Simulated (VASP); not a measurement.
MgPd:

```xyz
2
Lattice="3.1600 0.0000 0.0000 0.0000 3.1600 0.0000 0.0000 0.0000 3.1600" Properties=species:S:1:pos:R:3 pbc="T T T"
Mg    0.0000    0.0000    0.0000
Pd    1.5800    1.5800    1.5800
```

| Property | Result |
| --- | --- |
| Program | VASP 6.6.1 |
| Task | relaxation of cell and atoms |
| Functional | PBE |
| Potentials or basis | VASP PAW PBE potentials, release 64 (Mg, Pd) |
| Cutoff | 600 eV |
| k mesh | 14 × 14 × 14 |
| Occupations | gaussian, width 0.1 eV |
| Spin | no spin polarisation |

At the start: pressure 2.2 GPa; volume 15.78 Å³/atom.

Task: How do energy, volume and symmetry change on relaxing?

Result: Over 3 steps the energy falls by 2.5 meV/atom and the volume is 16.13 Å³/atom (+2.3 %); space group Pm-3m (No. 221, to 0.05 Å).

Step by step:
| step | energy change (eV) | largest force (eV/Å) | pressure (GPa) | volume (Å³) |
| --- | --- | --- | --- | --- |
| 1 | 0.0000 | 0.0000 | 2.25 | 31.55 |
| 2 | -0.0041 | 0.0000 | -0.87 | 32.58 |
| 3 | -0.0049 | 0.0000 | 0.01 | 32.27 |

Final structure:
```xyz
2
Lattice="3.1837 0.0000 0.0000 0.0000 3.1837 0.0000 0.0000 0.0000 3.1837" Properties=species:S:1:pos:R:3 pbc="T T T"
Mg    0.0000    0.0000    0.0000
Pd    1.5918    1.5918    1.5918
```

Run time: the PBE cell relaxation behind this (2 atoms in its input) took 60 s (wall time) on one MPI rank of AMD EPYC 7R43 (Zen 3). Command: `mpirun -np 1 vasp_std > vasp.out`. The host was shared with other jobs, which can slow a run.
